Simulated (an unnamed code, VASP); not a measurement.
# ZnSiAs2: VASP beside the unnamed code, part 2 of 2

One calculation is typed for both programs; each brings its own data sets. How far apart do they land? The cell is taken from a series of runs on this material, whose earlier steps may have relaxed, scaled, displaced or heated it; both programs get it as it stands.

VASP 6.6.1 and the unnamed code.

So far: Set-up; VASP: relaxation of cell and atoms, PBE with D3(BJ).

## Step 3: unnamed code: relaxation of cell and atoms, PBE with D3(BJ)

Level of this step: the unnamed code beside VASP: Kohn-Sham DFT, plane waves, PBE with D3(BJ) (unnamed code).

The unnamed code runs on its default PAW (the set named soft_2) files.

The same cell, functional, mesh and smearing now go to the unnamed code, which takes its cutoff from its data sets.

The input, input.yaml:

```yaml
crystal:
  lattice:
    - [-2.8034814401, 2.8034814401, 5.4693400406]
    - [2.8034814401, -2.8034814401, 5.4693400406]
    - [2.8034814401, 2.8034814401, -5.4693400406]
  atoms:
    - { symbol: Zn, position: [0.0, 0.0, 0.0] }
    - { symbol: Zn, position: [0.75, 0.25, 0.5] }
    - { symbol: Si, position: [0.5, 0.5, 0.0] }
    - { symbol: Si, position: [0.25, 0.75, 0.5] }
    - { symbol: As, position: [0.875, 0.86220828, 0.48720828] }
    - { symbol: As, position: [0.13779172, 0.625, 0.01279172] }
    - { symbol: As, position: [0.61220828, 0.125, 0.98720828] }
    - { symbol: As, position: [0.375, 0.38779172, 0.51279172] }
kpoints:
  mp_grid: { grid: [6, 6, 6] }
hamiltonian:
  xc: pbe
  dispersion: d3bj
scf:
  occupations: { method: gaussian, width: 0.02 }
output:
  forces: true
  stress: true
  eigenvalues: true
relax:
  adjacent_minimum: "off"
  f_tol: 0.005
  max_steps: 60
  cell: { stress_tol: 0.03 }
```

Started as:

```sh
$ dft run input.yaml --threads 4 --pin off --max-ram 16384MiB --backend cpu --events-out ev --progress --plain --runs-dir out
```

Numbers of over 12 decimals in the logs are rounded to 6 here.

The log of the run:

```text
Engine: dft, aarch64-unknown-linux-gnu
Pseudopotentials: kind: paw
Pseudopotential: Zn, paw, valence charge 12, recommended cutoff 420 eV (normal), Zn.paw
Pseudopotential: Si, paw, valence charge 4, recommended cutoff 420 eV (normal), Si.paw
Pseudopotential: As, paw, valence charge 15, recommended cutoff 420 eV (normal), As.paw
Functional definition: PBE
  parameter kappa = 0.804
  parameter beta = 0.066725
  exchange = pbe_x(kappa = kappa, mu = beta*pi^2/3)
  correlation = pbe_c(beta = beta)
Crystal: 8 atoms, lattice volume = 171.945 Å³
Basis set: ecut = 420 eV, 3387 PW (Γ), exchange–correlation on 96×96×96 points (8 copies of the dense FFT grid, shifted against one another)
Bands: 56, of which v1, the nominal top of the filled ones, is band 46 counted from 1 (45 counted from 0)
Symmetry: 8 space group operations
Space group: I-42d (ITA 122), of the structure as read, at distance tolerance 5.6e-5 Å
k-points: 30 of 216 (time reversal used)
Non-local potential: Zn, projectors of the file, l = 0: 2, l = 1: 2, l = 2: 3, l = 3: 1
Non-local potential: Si, projectors of the file, l = 0: 2, l = 1: 2, l = 2: 2
Non-local potential: As, projectors of the file, l = 0: 2, l = 1: 2, l = 2: 3, l = 3: 1
PAW form: soft (Blöchl's): semilocal exchange-correlation on the pseudo side does not see the compensation charge
PAW one-centre angular grid: Zn, 590 points (default); XC on 64 Gauss nodes
PAW one-centre angular grid: Si, 110 points (default); XC on 64 Gauss nodes
PAW one-centre angular grid: As, 590 points (default); XC on 64 Gauss nodes
Initial density: superposition of atomic densities (neutral atoms: chi_scale 0, normalization atom), corrected by the library's trained network
Initial wavefunctions: pseudopotential atomic-orbital guess
Functional: x = pbe(κ = 0.804, μ = 0.219515), c = pbe(β = 0.066725)
SCF iter   1: F=—  HF=-27338.592804 eV  |F-HF|=—  |Δ(HF+E_count)|=         —  Δρ=1.07e-3  dr2=1.95e-3  ethr=1.77e-3  ⟨swp⟩=6.8  Hψ=6842  notcnv=0  defer=2
preconditioner: auto → Resta (q_TF=auto, 2.458 Å⁻¹)  ε∞=5.5  [insulator: Δε(μ)=1.130 eV  Ē_g=9.586 eV  σ=0.020 eV  W_gap=1.00  n_scr=36 (ndim 8)  ℏωp=20.4 eV  f_vac=0.028  D(μ)=0.00/eV (n_scr^D=0)  ε∞_Penn≈5.5]
SCF iter   2: F=—  HF=-27338.591896 eV  |F-HF|=—  |Δ(HF+E_count)|=   9.08e-4  Δρ=5.81e-4  dr2=5.75e-4  ethr=2.12e-6  ⟨swp⟩=2.1  Hψ=3448  notcnv=0  defer=74
SCF iter   3: F=—  HF=-27338.592001 eV  |F-HF|=—  |Δ(HF+E_count)|=   1.05e-4  Δρ=1.79e-4  dr2=5.12e-5  ethr=6.25e-7  ⟨swp⟩=2.0  Hψ=2948  notcnv=0  defer=74
SCF iter   4: F=—  HF=-27338.591914 eV  |F-HF|=—  |Δ(HF+E_count)|=   8.69e-5  Δρ=8.58e-5  dr2=1.70e-5  ethr=5.56e-8  ⟨swp⟩=2.0  Hψ=2948  notcnv=0  defer=74
SCF iter   5: F=—  HF=-27338.591919 eV  |F-HF|=—  |Δ(HF+E_count)|=   4.71e-6  Δρ=4.21e-5  dr2=2.35e-6  ethr=1.84e-8  ⟨swp⟩=2.0  Hψ=2948  notcnv=0  defer=74
SCF iter   6: F=—  HF=-27338.591921 eV  |F-HF|=—  |Δ(HF+E_count)|=   2.01e-6  Δρ=3.74e-5  dr2=1.87e-6  ethr=2.55e-9  ⟨swp⟩=2.0  Hψ=2342  notcnv=0  defer=74
SCF iter   7: F=-27338.591921 eV  HF=-27338.591921 eV  |F-HF|=8.89e-8  |Δ(HF+E_count)|=   4.71e-7  Δρ=7.52e-6  dr2=7.06e-8  ethr=1.09e-10  ⟨swp⟩=7.8  Hψ=7843  notcnv=0
SCF 1 converged in 7 iterations: F = -27338.591921 eV  dr2 = 7.06e-8
  greatest PAW one-centre occupation: 0.999 electrons in one spin orbital (limit 2), on the As atom at site 5 (counted from 0), in its partial waves of l = 2
relax step   1: F+E_penalty+E_count = -27338.59192065 eV  Δ(F+E_penalty+E_count) = +0.000e0 eV  max|allowed force component| = 4.633e-2 eV/Å  Δτ_max = 0.0000 Å  P = -0.514 GPa  Ω = 171.945 Å³  (7 SCF iters, dr2 threshold 1.00e-7 eV, accepted)
[...]
relax step   2: F+E_penalty+E_count = -27338.59457287 eV  Δ(F+E_penalty+E_count) = -2.652e-3 eV  max|allowed force component| = 5.768e-3 eV/Å  Δτ_max = 0.0041 Å  P = -0.107 GPa  Ω = 170.944 Å³  energy of the carried Pulay correction = +2.474e-4 eV  (5 SCF iters, dr2 threshold 8.00e-7 eV, accepted)
[...]
relax step   3: F+E_penalty+E_count = -27338.59476194 eV  Δ(F+E_penalty+E_count) = -1.891e-4 eV  max|allowed force component| = 1.421e-3 eV/Å  Δτ_max = 0.0008 Å  P = +0.005 GPa  Ω = 170.682 Å³  energy of the carried Pulay correction = +3.125e-4 eV  (5 SCF iters, dr2 threshold 4.16e-8 eV, accepted)
[...]
relax step   4: F+E_penalty+E_count = -27338.59446556 eV  Δ(F+E_penalty+E_count) = +2.964e-4 eV  max|allowed force component| = 1.409e-3 eV/Å  Δτ_max = 0.0000 Å  P = +0.004 GPa  Ω = 170.682 Å³  stress off target by 4.32e-3 GPa  SCF on the basis re-selected at this cell (its energy is not comparable with the rows above)  (6 SCF iters)
basis re-selected at this cell: Δ(F+E_penalty+E_count) = +2.964e-4 eV, ΔP = -0.001 GPa vs the last step (what re-selecting the basis moved, of the pressure what is left beyond the Pulay correction that the steps carried, after the strain that the cell walked since its last selection, with what the two solves' SCF thresholds leave and, on support functions, any second-order correction that the steps lacked; it is no m [...]
SCF converged after 6 iterations
Free energy (F): -27338.594466 eV
Harris-Foulkes:  -27338.594466 eV  (|F-HF|=3.27e-11)
Internal energy: -27338.594466 eV  (E = F + TS)
E sigma→0 (E₀):  -27338.594466 eV
Fermi energy:    8.618296 eV
--- Per-component energies (eV) ---
  E_band       = -980.234704
  E_kinetic    = 758.668220
  E_local      = -11721.116748  (includes V_loc(G=0)·N_el)
  E_nonlocal   = -1407.201581
  E_hartree    = 5885.750486
  E_xc         = -703.683357
  E_vxc        = -517.242913  (∫ρ·V_xc dr)
  E_paw        = -12018.618825  (= ΣΔE_a)
  E_vpaw       = 135.158258  (= ΣTr[D̂ρ^β])
  E_aug_tail   = -0.000699  (compensation charges beyond the density's cutoff)
  E_ewald      = -8129.563266
  E_disp       = -2.828697  (pairwise vdW)
  E_smearing   = -0.000000  (= −TS)
  E_closure    = 0.000000  (closes the sum)
  Σ components = -27338.594466   (vs F -27338.594466, Δ=0.00e0)
--- Forces (eV/Å), atoms counted from 1 ---
  atom   1  Zn     0.00000000     0.00000000     0.00000000
  atom   2  Zn     0.00000000    -0.00000000     0.00000000
  atom   3  Si    -0.00000000     0.00000000     0.00000000
  atom   4  Si     0.00000000    -0.00000000     0.00000000
  atom   5  As     0.00140864     0.00000000     0.00000000
  atom   6  As    -0.00000000    -0.00140864     0.00000000
  atom   7  As    -0.00000000     0.00140864    -0.00000000
  atom   8  As    -0.00140864    -0.00000000     0.00000000
  max |Σ_I F_I| component: 5.66e-17 eV/Å
--- Stress (GPa, compression-positive) ---
        0.003515       0.000000       0.000000
        0.000000       0.003515       0.000000
        0.000000       0.000000       0.004322
  P = ⅓ Tr σ = 0.0038 GPa (0.038 kbar)
--- Band table (eV; the first three rows and the last of 30) ---
  k-point 0: bands = [... 42 lower, 5.6076, 7.9145, 7.9145, 8.0533, 9.1833, 9.2306, 9.7569, 11.0197, ... 6 higher]
  k-point 1: bands = [... 42 lower, 5.8390, 6.3550, 7.3599, 7.8221, 9.5866, 10.1610, 10.8817, 11.1472, ... 6 higher]
  k-point 2: bands = [... 42 lower, 6.1927, 6.2875, 6.9305, 7.5775, 10.0213, 10.2294, 10.4754, 11.3203, ... 6 higher]
  k-point 29: bands = [... 42 lower, 6.0939, 6.0939, 6.8272, 6.8272, 9.3563, 9.3563, 9.5314, 9.5314, ... 6 higher]
--- Relaxed structure (3 steps of the walk, 3 accepted, 1 SCFs on fresh bases) ---
  F+E_penalty+E_count = -27338.59446556 eV   max|allowed force component| = 1.409e-3 eV/Å   (the final SCF, on the basis selected at the relaxed cell)
  cell:  # Å, volume = 170.6821 Å³
    - [-2.797658, 2.797658, 5.451784]
    - [2.797658, -2.797658, 5.451784]
    - [2.797658, 2.797658, -5.451784]
  atoms:
    - { symbol: Zn, position: [0, 0, 0] }
    - { symbol: Zn, position: [0.750000, 0.25, 0.500000] }
    - { symbol: Si, position: [0.500000, 0.500000, 0] }
    - { symbol: Si, position: [0.25, 0.750000, 0.500000] }
    - { symbol: As, position: [0.875000, 0.863079, 0.488079] }
    - { symbol: As, position: [0.136921, 0.625, 0.011921] }
    - { symbol: As, position: [0.613079, 0.125000, 0.988079] }
    - { symbol: As, position: [0.375000, 0.386921, 0.511921] }
```

It took 29 s on 4 threads of Arm Neoverse V2, shared host; peak memory 0.67 GiB.

Reading the cycles: dr2 is the Hartree energy of the density residual (eV), the measure of convergence; HF is the Harris–Foulkes estimate of the energy, which meets the free energy F at convergence.

## Step 4: Comparison

Known differences besides the potentials themselves: the data sets hold 92 valence electrons in the unnamed code (on its default PAW (the set named soft_2) files) and 52 in VASP; the cutoff is 420 eV in the unnamed code and 500 eV in VASP; the unnamed code adds a Pulay correction to the stress that steers its cell, VASP none. Total energies have different zeros and are not compared.

The two programs side by side:

```csv
quantity,unnamed code,VASP,difference
volume (Å³),170.68,171.34,-0.38 %
"edge a after relaxation, in the typed setting (Å)",6.736,6.744,-0.12 %
```

## Step 5: Summary of results

| Quantity | Value |
| --- | --- |
| difference in volume (relaxation of cell and atoms, PBE with D3(BJ)) | -0.38 % |

The difference in volume is -0.38 % (relaxation of cell and atoms, PBE with D3(BJ)), within the 1.2 % picked in this series as the mark of a large difference, as far as the stopping tolerances let one tell. The data sets hold unlike numbers of valence electrons (92 in the unnamed code and 52 in VASP), so part of the differences may come from the potentials. 2 further pairs of this series are not shown here. How closely two codes agree says nothing of how well the functional describes the real material.

[Lines on the potential files, build, host, timing and source positions are cut from VASP's logs without a mark.]

[Logs are printed without paths, hosts, clocks, repeated set-up lines and the standing remarks that a program may print on its own settings, such as how far it seeks lower states.]

[Hosts, paths, dates, database ids (printed as entryN), source tags and the programs' standing remarks are cut or masked in the printed files.]

[VASP runs that did not converge can be left out without a line of their own.]
